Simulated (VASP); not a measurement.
# CsH (Pm-3m) in VASP: settings compared, part 6 of 8

VASP 6.6.1.

### Step 74. Equation of state, PBE, 27.00 Å³/atom

INCAR

```
ADDGRID = False
ALGO = Normal
EDIFF = 1E-6
ENCUT = 350
GGA = PE
ISIF = 2
ISMEAR = -1
LASPH = True
LCHARG = False
LREAL = False
LWAVE = False
NELM = 100
PREC = Accurate
SIGMA = 0.1
```

KPOINTS

```
k-points
0
Gamma
  9 9 9
```

POSCAR

```
CsH
1.0
    3.7798361196      0.0000000000      0.0000000000
    0.0000000000      3.7798361196      0.0000000000
    0.0000000000      0.0000000000      3.7798361196
Cs H
1 1
Direct
    0.0000000000      0.0000000000      0.0000000000
    0.5000000000      0.5000000000      0.5000000000
```

On the command line:

```console
$ cat potpaw_PBE.64/Cs_sv/POTCAR potpaw_PBE.64/H/POTCAR > POTCAR
$ mpirun -np 1 vasp_std > vasp.out
```

Wall time 5.6 s (1 thread of Intel Xeon Platinum 8259CL at 2.50GHz (Skylake/Cascade Lake), shared host); peak memory 0.13 GiB.

The run converged, but some of its settings lie outside the range that counts as converged, so its numbers aren't taken as properties of the crystal.

What came out:

- Free energy: -4.4341 eV
- Pressure: 0.6 GPa
- Band gap on the k mesh: 2.98 eV, indirect (least direct gap 3.00 eV)

Caveat: spin-orbit coupling is left out, which moves the levels of the heavy elements; an odd mesh through Γ misses points on the zone boundary, where band edges often lie.

### Step 75. Equation of state, PBE, 28.67 Å³/atom

INCAR is that of step 74.

KPOINTS is that of step 74.

POSCAR

```
CsH
1.0
    3.8562170240      0.0000000000      0.0000000000
    0.0000000000      3.8562170240      0.0000000000
    0.0000000000      0.0000000000      3.8562170240
Cs H
1 1
Direct
    0.0000000000      0.0000000000      0.0000000000
    0.5000000000      0.5000000000      0.5000000000
```

Potentials or basis: VASP PAW PBE potentials, release 64 (Cs_sv, H).

On the command line:

```console
$ cat potpaw_PBE.64/Cs_sv/POTCAR potpaw_PBE.64/H/POTCAR > POTCAR
$ mpirun -np 1 vasp_std > vasp.out
```

Wall time 5.7 s (1 thread of Intel Xeon Platinum 8259CL at 2.50GHz (Skylake/Cascade Lake), shared host); peak memory 0.14 GiB.

These settings aren't checked as converged: the numbers below hold their error.

Results:

```yaml
Free_energy: -4.4438 eV
Pressure: -0.2 GPa
Band_gap_on_the_k_mesh: 2.83 eV, indirect (least direct gap 3.01 eV)
```

Caveat: spin-orbit coupling is left out, which moves the levels of the heavy elements; an odd mesh through Γ misses points on the zone boundary, where band edges often lie.

### Step 76. Equation of state, PBE, 27.00 Å³/atom

INCAR: that of step 75 with these lines changed.

```diff
@@ -3,3 +3,3 @@
 EDIFF = 1E-6
-ENCUT = 350
+ENCUT = 400
 GGA = PE
```

KPOINTS is that of step 75.

POSCAR

```
CsH
1.0
    3.7798361196      0.0000000000      0.0000000000
    0.0000000000      3.7798361196      0.0000000000
    0.0000000000      0.0000000000      3.7798361196
Cs H
1 1
Direct
    0.0000000000      0.0000000000      0.0000000000
    0.5000000000      0.5000000000      0.5000000000
```

On the command line:

```console
$ cat potpaw_PBE.64/Cs_sv/POTCAR potpaw_PBE.64/H/POTCAR > POTCAR
$ mpirun -np 1 vasp_std > vasp.out
```

Wall time 9.9 s (1 thread of Intel Xeon Platinum 8259CL at 2.50GHz (Skylake/Cascade Lake), shared host); peak memory 0.16 GiB.

The run converged, but some of its settings lie outside the range that counts as converged, so its numbers aren't taken as properties of the crystal.

Results:

| Item | Value |
| --- | --- |
| Free energy | -4.4366 eV |
| Pressure | 0.7 GPa |
| Band gap on the k mesh | 2.98 eV, indirect (least direct gap 3.01 eV) |

Caveat: spin-orbit coupling is left out, which moves the levels of the heavy elements; an odd mesh through Γ misses points on the zone boundary, where band edges often lie.

### Step 77. Equation of state, PBE, 28.67 Å³/atom

INCAR is that of step 76.

KPOINTS is that of step 76.

POSCAR

```
CsH
1.0
    3.8562170240      0.0000000000      0.0000000000
    0.0000000000      3.8562170240      0.0000000000
    0.0000000000      0.0000000000      3.8562170240
Cs H
1 1
Direct
    0.0000000000      0.0000000000      0.0000000000
    0.5000000000      0.5000000000      0.5000000000
```

On the command line:

```console
$ cat potpaw_PBE.64/Cs_sv/POTCAR potpaw_PBE.64/H/POTCAR > POTCAR
$ mpirun -np 1 vasp_std > vasp.out
```

Run time: 9.8 s. Hardware: 1 thread of Intel Xeon Platinum 8259CL at 2.50GHz (Skylake/Cascade Lake), shared host; peak memory 0.16 GiB.

These settings aren't checked as converged: the numbers below hold their error.

Results:

```
Free energy            : -4.4461 eV
Pressure               : -0.1 GPa
Band gap on the k mesh : 2.83 eV, indirect (least direct gap 3.01 eV)
```

Caveat: spin-orbit coupling is left out, which moves the levels of the heavy elements; an odd mesh through Γ misses points on the zone boundary, where band edges often lie.

### Step 78. Equation of state, PBE, 27.00 Å³/atom

INCAR: that of step 77 with these lines changed.

```diff
@@ -3,3 +3,3 @@
 EDIFF = 1E-6
-ENCUT = 400
+ENCUT = 450
 GGA = PE
```

KPOINTS is that of step 77.

POSCAR

```
CsH
1.0
    3.7798361196      0.0000000000      0.0000000000
    0.0000000000      3.7798361196      0.0000000000
    0.0000000000      0.0000000000      3.7798361196
Cs H
1 1
Direct
    0.0000000000      0.0000000000      0.0000000000
    0.5000000000      0.5000000000      0.5000000000
```

Potentials or basis: VASP PAW PBE potentials, release 64 (Cs_sv, H).

On the command line:

```console
$ cat potpaw_PBE.64/Cs_sv/POTCAR potpaw_PBE.64/H/POTCAR > POTCAR
$ mpirun -np 1 vasp_std > vasp.out
```

It took 14 s on 1 thread of Intel Xeon Platinum 8259CL at 2.50GHz (Skylake/Cascade Lake), shared host; peak memory 0.16 GiB.

The run converged, but some of its settings lie outside the range that counts as converged, so its numbers aren't taken as properties of the crystal.

What came out:

- Free energy: -4.4377 eV
- Pressure: 0.8 GPa
- Band gap on the k mesh: 2.98 eV, indirect (least direct gap 3.01 eV)

Caveat: spin-orbit coupling is left out, which moves the levels of the heavy elements; an odd mesh through Γ misses points on the zone boundary, where band edges often lie.

### Step 79. Equation of state, PBE, 28.67 Å³/atom

INCAR is that of step 78.

KPOINTS is that of step 78.

POSCAR

```
CsH
1.0
    3.8562170240      0.0000000000      0.0000000000
    0.0000000000      3.8562170240      0.0000000000
    0.0000000000      0.0000000000      3.8562170240
Cs H
1 1
Direct
    0.0000000000      0.0000000000      0.0000000000
    0.5000000000      0.5000000000      0.5000000000
```

On the command line:

```console
$ cat potpaw_PBE.64/Cs_sv/POTCAR potpaw_PBE.64/H/POTCAR > POTCAR
$ mpirun -np 1 vasp_std > vasp.out
```

It took 11 s on 1 thread of Intel Xeon Platinum 8259CL at 2.50GHz (Skylake/Cascade Lake), shared host; peak memory 0.15 GiB.

These settings aren't checked as converged: the numbers below hold their error.

What came out:

| Quantity | Value |
| --- | --- |
| Free energy | -4.4471 eV |
| Pressure | 0.0 GPa |
| Band gap on the k mesh | 2.83 eV, indirect (least direct gap 3.01 eV) |

Caveat: spin-orbit coupling is left out, which moves the levels of the heavy elements; an odd mesh through Γ misses points on the zone boundary, where band edges often lie.

### Step 80. Equation of state, PBE, 27.00 Å³/atom

INCAR: that of step 79 with these lines changed.

```diff
@@ -3,3 +3,3 @@
 EDIFF = 1E-6
-ENCUT = 450
+ENCUT = 550
 GGA = PE
```

KPOINTS is that of step 79.

POSCAR

```
CsH
1.0
    3.7798361196      0.0000000000      0.0000000000
    0.0000000000      3.7798361196      0.0000000000
    0.0000000000      0.0000000000      3.7798361196
Cs H
1 1
Direct
    0.0000000000      0.0000000000      0.0000000000
    0.5000000000      0.5000000000      0.5000000000
```

On the command line:

```console
$ cat potpaw_PBE.64/Cs_sv/POTCAR potpaw_PBE.64/H/POTCAR > POTCAR
$ mpirun -np 1 vasp_std > vasp.out
```

It took 15 s on 1 thread of Intel Xeon Platinum 8259CL at 2.50GHz (Skylake/Cascade Lake), shared host; peak memory 0.17 GiB.

The run converged, but some of its settings lie outside the range that counts as converged, so its numbers aren't taken as properties of the crystal.

Results:

```yaml
Free_energy: -4.4383 eV
Pressure: 0.9 GPa
Band_gap_on_the_k_mesh: 2.98 eV, indirect (least direct gap 3.01 eV)
```

Caveat: spin-orbit coupling is left out, which moves the levels of the heavy elements; an odd mesh through Γ misses points on the zone boundary, where band edges often lie.

### Step 81. Equation of state, PBE, 28.67 Å³/atom

INCAR is that of step 80.

KPOINTS is that of step 80.

POSCAR

```
CsH
1.0
    3.8562170240      0.0000000000      0.0000000000
    0.0000000000      3.8562170240      0.0000000000
    0.0000000000      0.0000000000      3.8562170240
Cs H
1 1
Direct
    0.0000000000      0.0000000000      0.0000000000
    0.5000000000      0.5000000000      0.5000000000
```

Potentials or basis: VASP PAW PBE potentials, release 64 (Cs_sv, H).

On the command line:

```console
$ cat potpaw_PBE.64/Cs_sv/POTCAR potpaw_PBE.64/H/POTCAR > POTCAR
$ mpirun -np 1 vasp_std > vasp.out
```

It took 14 s on 1 thread of Intel Xeon Platinum 8259CL at 2.50GHz (Skylake/Cascade Lake), shared host; peak memory 0.17 GiB.

The run converged, but some of its settings lie outside the range that counts as converged, so its numbers aren't taken as properties of the crystal.

Results:

```
Free energy            : -4.4477 eV
Pressure               : 0.0 GPa
Band gap on the k mesh : 2.83 eV, indirect (least direct gap 3.01 eV)
```

Caveat: spin-orbit coupling is left out, which moves the levels of the heavy elements; an odd mesh through Γ misses points on the zone boundary, where band edges often lie.

### Step 82. Equation of state, PBE, 27.00 Å³/atom

INCAR: that of step 81 with these lines changed.

```diff
@@ -3,3 +3,3 @@
 EDIFF = 1E-6
-ENCUT = 550
+ENCUT = 250
 GGA = PE
```

KPOINTS

```
k-points
0
Gamma
  15 15 15
```

POSCAR

```
CsH
1.0
    3.7798361196      0.0000000000      0.0000000000
    0.0000000000      3.7798361196      0.0000000000
    0.0000000000      0.0000000000      3.7798361196
Cs H
1 1
Direct
    0.0000000000      0.0000000000      0.0000000000
    0.5000000000      0.5000000000      0.5000000000
```

On the command line:

```console
$ cat potpaw_PBE.64/Cs_sv/POTCAR potpaw_PBE.64/H/POTCAR > POTCAR
$ mpirun -np 1 vasp_std > vasp.out
```

It took 16 s on 1 thread of Intel Xeon Platinum 8259CL at 2.50GHz (Skylake/Cascade Lake), shared host; peak memory 0.13 GiB.

The run converged, but some of its settings lie outside the range that counts as converged, so its numbers aren't taken as properties of the crystal.

Results:

* Free energy: -4.4261 eV
* Band gap on the k mesh: 2.80 eV, indirect (least direct gap 2.81 eV)

Caveat: the cutoff is under 1.25 times the usual one of these potentials, so pressure, stress and relaxed cells hold a basis-set (Pulay) error; spin-orbit coupling is left out, which moves the levels of the heavy elements; an odd mesh through Γ misses points on the zone boundary, where band edges often lie.

### Step 83. Equation of state, PBE, 28.67 Å³/atom

INCAR is that of step 82.

KPOINTS is that of step 82.

POSCAR

```
CsH
1.0
    3.8562170240      0.0000000000      0.0000000000
    0.0000000000      3.8562170240      0.0000000000
    0.0000000000      0.0000000000      3.8562170240
Cs H
1 1
Direct
    0.0000000000      0.0000000000      0.0000000000
    0.5000000000      0.5000000000      0.5000000000
```

On the command line:

```console
$ cat potpaw_PBE.64/Cs_sv/POTCAR potpaw_PBE.64/H/POTCAR > POTCAR
$ mpirun -np 1 vasp_std > vasp.out
```

It took 15 s on 1 thread of Intel Xeon Platinum 8259CL at 2.50GHz (Skylake/Cascade Lake), shared host; peak memory 0.13 GiB.

The run converged, but some of its settings lie outside the range that counts as converged, so its numbers aren't taken as properties of the crystal.

What came out:

```
Free energy            : -4.4366 eV
Band gap on the k mesh : 2.66 eV, indirect (least direct gap 2.83 eV)
```

Caveat: the cutoff is under 1.25 times the usual one of these potentials, so pressure, stress and relaxed cells hold a basis-set (Pulay) error; spin-orbit coupling is left out, which moves the levels of the heavy elements; an odd mesh through Γ misses points on the zone boundary, where band edges often lie.

### Step 84. Equation of state, PBE, 27.00 Å³/atom

INCAR: that of step 83 with these lines changed.

```diff
@@ -3,3 +3,3 @@
 EDIFF = 1E-6
-ENCUT = 250
+ENCUT = 350
 GGA = PE
```

KPOINTS is that of step 83.

POSCAR

```
CsH
1.0
    3.7798361196      0.0000000000      0.0000000000
    0.0000000000      3.7798361196      0.0000000000
    0.0000000000      0.0000000000      3.7798361196
Cs H
1 1
Direct
    0.0000000000      0.0000000000      0.0000000000
    0.5000000000      0.5000000000      0.5000000000
```

Potentials or basis: VASP PAW PBE potentials, release 64 (Cs_sv, H).

On the command line:

```console
$ cat potpaw_PBE.64/Cs_sv/POTCAR potpaw_PBE.64/H/POTCAR > POTCAR
$ mpirun -np 1 vasp_std > vasp.out
```

Run time: 16 s. Hardware: 1 thread of Intel Xeon Platinum 8259CL at 2.50GHz (Skylake/Cascade Lake), shared host; peak memory 0.16 GiB.

These settings aren't checked as converged: the numbers below hold their error.

Results:

- Free energy: -4.4341 eV
- Pressure: 0.6 GPa
- Band gap on the k mesh: 2.81 eV, indirect (least direct gap 2.82 eV)

Caveat: spin-orbit coupling is left out, which moves the levels of the heavy elements; an odd mesh through Γ misses points on the zone boundary, where band edges often lie.

### Step 85. Equation of state, PBE, 28.67 Å³/atom

INCAR is that of step 84.

KPOINTS is that of step 84.

POSCAR

```
CsH
1.0
    3.8562170240      0.0000000000      0.0000000000
    0.0000000000      3.8562170240      0.0000000000
    0.0000000000      0.0000000000      3.8562170240
Cs H
1 1
Direct
    0.0000000000      0.0000000000      0.0000000000
    0.5000000000      0.5000000000      0.5000000000
```

On the command line:

```console
$ cat potpaw_PBE.64/Cs_sv/POTCAR potpaw_PBE.64/H/POTCAR > POTCAR
$ mpirun -np 1 vasp_std > vasp.out
```

Run time: 15 s. Hardware: 1 thread of Intel Xeon Platinum 8259CL at 2.50GHz (Skylake/Cascade Lake), shared host; peak memory 0.16 GiB.

These settings aren't checked as converged: the numbers below hold their error.

Results:

```yaml
Free_energy: -4.4439 eV
Pressure: -0.2 GPa
Band_gap_on_the_k_mesh: 2.67 eV, indirect (least direct gap 2.84 eV)
```

Caveat: spin-orbit coupling is left out, which moves the levels of the heavy elements; an odd mesh through Γ misses points on the zone boundary, where band edges often lie.

### Step 86. Equation of state, PBE, 27.00 Å³/atom

INCAR: that of step 85 with these lines changed.

```diff
@@ -3,3 +3,3 @@
 EDIFF = 1E-6
-ENCUT = 350
+ENCUT = 400
 GGA = PE
```

KPOINTS is that of step 85.

POSCAR

```
CsH
1.0
    3.7798361196      0.0000000000      0.0000000000
    0.0000000000      3.7798361196      0.0000000000
    0.0000000000      0.0000000000      3.7798361196
Cs H
1 1
Direct
    0.0000000000      0.0000000000      0.0000000000
    0.5000000000      0.5000000000      0.5000000000
```

On the command line:

```console
$ cat potpaw_PBE.64/Cs_sv/POTCAR potpaw_PBE.64/H/POTCAR > POTCAR
$ mpirun -np 1 vasp_std > vasp.out
```

Run time: 32 s. Hardware: 1 thread of Intel Xeon Platinum 8259CL at 2.50GHz (Skylake/Cascade Lake), shared host; peak memory 0.18 GiB.

The run converged, but some of its settings lie outside the range that counts as converged, so its numbers aren't taken as properties of the crystal.

Results:

```yaml
Free_energy: -4.4366 eV
Pressure: 0.7 GPa
Band_gap_on_the_k_mesh: 2.81 eV, indirect (least direct gap 2.82 eV)
```

Caveat: spin-orbit coupling is left out, which moves the levels of the heavy elements; an odd mesh through Γ misses points on the zone boundary, where band edges often lie.

### Step 87. Equation of state, PBE, 28.67 Å³/atom

INCAR is that of step 86.

KPOINTS is that of step 86.

POSCAR

```
CsH
1.0
    3.8562170240      0.0000000000      0.0000000000
    0.0000000000      3.8562170240      0.0000000000
    0.0000000000      0.0000000000      3.8562170240
Cs H
1 1
Direct
    0.0000000000      0.0000000000      0.0000000000
    0.5000000000      0.5000000000      0.5000000000
```

Potentials or basis: VASP PAW PBE potentials, release 64 (Cs_sv, H).

On the command line:

```console
$ cat potpaw_PBE.64/Cs_sv/POTCAR potpaw_PBE.64/H/POTCAR > POTCAR
$ mpirun -np 1 vasp_std > vasp.out
```

It took 29 s on 1 thread of Intel Xeon Platinum 8259CL at 2.50GHz (Skylake/Cascade Lake), shared host; peak memory 0.18 GiB.

These settings aren't checked as converged: the numbers below hold their error.

Results:

| Property | Result |
| --- | --- |
| Free energy | -4.4461 eV |
| Pressure | -0.1 GPa |
| Band gap on the k mesh | 2.67 eV, indirect (least direct gap 2.84 eV) |

Caveat: spin-orbit coupling is left out, which moves the levels of the heavy elements; an odd mesh through Γ misses points on the zone boundary, where band edges often lie.

### Step 88. Equation of state, PBE, 27.00 Å³/atom

INCAR: that of step 87 with these lines changed.

```diff
@@ -3,3 +3,3 @@
 EDIFF = 1E-6
-ENCUT = 400
+ENCUT = 450
 GGA = PE
```

KPOINTS is that of step 87.

POSCAR

```
CsH
1.0
    3.7798361196      0.0000000000      0.0000000000
    0.0000000000      3.7798361196      0.0000000000
    0.0000000000      0.0000000000      3.7798361196
Cs H
1 1
Direct
    0.0000000000      0.0000000000      0.0000000000
    0.5000000000      0.5000000000      0.5000000000
```

On the command line:

```console
$ cat potpaw_PBE.64/Cs_sv/POTCAR potpaw_PBE.64/H/POTCAR > POTCAR
$ mpirun -np 1 vasp_std > vasp.out
```

It took 28 s on 1 thread of Intel Xeon Platinum 8259CL at 2.50GHz (Skylake/Cascade Lake), shared host; peak memory 0.19 GiB.

The run converged, but some of its settings lie outside the range that counts as converged, so its numbers aren't taken as properties of the crystal.

What came out:

```
Free energy            : -4.4377 eV
Pressure               : 0.8 GPa
Band gap on the k mesh : 2.81 eV, indirect (least direct gap 2.82 eV)
```

Caveat: spin-orbit coupling is left out, which moves the levels of the heavy elements; an odd mesh through Γ misses points on the zone boundary, where band edges often lie.

### Step 89. Equation of state, PBE, 28.67 Å³/atom

INCAR is that of step 88.

KPOINTS is that of step 88.

POSCAR

```
CsH
1.0
    3.8562170240      0.0000000000      0.0000000000
    0.0000000000      3.8562170240      0.0000000000
    0.0000000000      0.0000000000      3.8562170240
Cs H
1 1
Direct
    0.0000000000      0.0000000000      0.0000000000
    0.5000000000      0.5000000000      0.5000000000
```

On the command line:

```console
$ cat potpaw_PBE.64/Cs_sv/POTCAR potpaw_PBE.64/H/POTCAR > POTCAR
$ mpirun -np 1 vasp_std > vasp.out
```

Run time: 28 s. Hardware: 1 thread of Intel Xeon Platinum 8259CL at 2.50GHz (Skylake/Cascade Lake), shared host; peak memory 0.19 GiB.

The run converged, but some of its settings lie outside the range that counts as converged, so its numbers aren't taken as properties of the crystal.

What came out:

```yaml
Free_energy: -4.4471 eV
Pressure: 0.0 GPa
Band_gap_on_the_k_mesh: 2.67 eV, indirect (least direct gap 2.84 eV)
```

Caveat: spin-orbit coupling is left out, which moves the levels of the heavy elements; an odd mesh through Γ misses points on the zone boundary, where band edges often lie.

### Step 90. Equation of state, PBE, 27.00 Å³/atom

INCAR: that of step 89 with these lines changed.

```diff
@@ -13,2 +13,2 @@
 PREC = Accurate
-SIGMA = 0.1
+SIGMA = 0.4
```

KPOINTS is that of step 89.

POSCAR

```
CsH
1.0
    3.7798361196      0.0000000000      0.0000000000
    0.0000000000      3.7798361196      0.0000000000
    0.0000000000      0.0000000000      3.7798361196
Cs H
1 1
Direct
    0.0000000000      0.0000000000      0.0000000000
    0.5000000000      0.5000000000      0.5000000000
```

Potentials or basis: VASP PAW PBE potentials, release 64 (Cs_sv, H).

On the command line:

```console
$ cat potpaw_PBE.64/Cs_sv/POTCAR potpaw_PBE.64/H/POTCAR > POTCAR
$ mpirun -np 1 vasp_std > vasp.out
```

Run time: 28 s. Hardware: 1 thread of Intel Xeon Platinum 8259CL at 2.50GHz (Skylake/Cascade Lake), shared host; peak memory 0.19 GiB.

These settings aren't checked as converged: the numbers below hold their error.

What came out:

* Free energy: -4.4454 eV
* Pressure: 0.8 GPa
* Band gap on the k mesh: 2.83 eV, indirect (least direct gap 2.84 eV)

Caveat: spin-orbit coupling is left out, which moves the levels of the heavy elements; an odd mesh through Γ misses points on the zone boundary, where band edges often lie.

### Step 91. Equation of state, PBE, 28.67 Å³/atom

INCAR is that of step 90.

KPOINTS is that of step 90.

POSCAR

```
CsH
1.0
    3.8562170240      0.0000000000      0.0000000000
    0.0000000000      3.8562170240      0.0000000000
    0.0000000000      0.0000000000      3.8562170240
Cs H
1 1
Direct
    0.0000000000      0.0000000000      0.0000000000
    0.5000000000      0.5000000000      0.5000000000
```

On the command line:

```console
$ cat potpaw_PBE.64/Cs_sv/POTCAR potpaw_PBE.64/H/POTCAR > POTCAR
$ mpirun -np 1 vasp_std > vasp.out
```

Run time: 29 s. Hardware: 1 thread of Intel Xeon Platinum 8259CL at 2.50GHz (Skylake/Cascade Lake), shared host; peak memory 0.19 GiB.

These settings aren't checked as converged: the numbers below hold their error.

Results:

| Quantity | Value |
| --- | --- |
| Free energy | -4.4557 eV |
| Pressure | 0.0 GPa |
| Band gap on the k mesh | 2.69 eV, indirect (least direct gap 2.86 eV) |

Caveat: spin-orbit coupling is left out, which moves the levels of the heavy elements; an odd mesh through Γ misses points on the zone boundary, where band edges often lie.

[end of part 6 of 8]
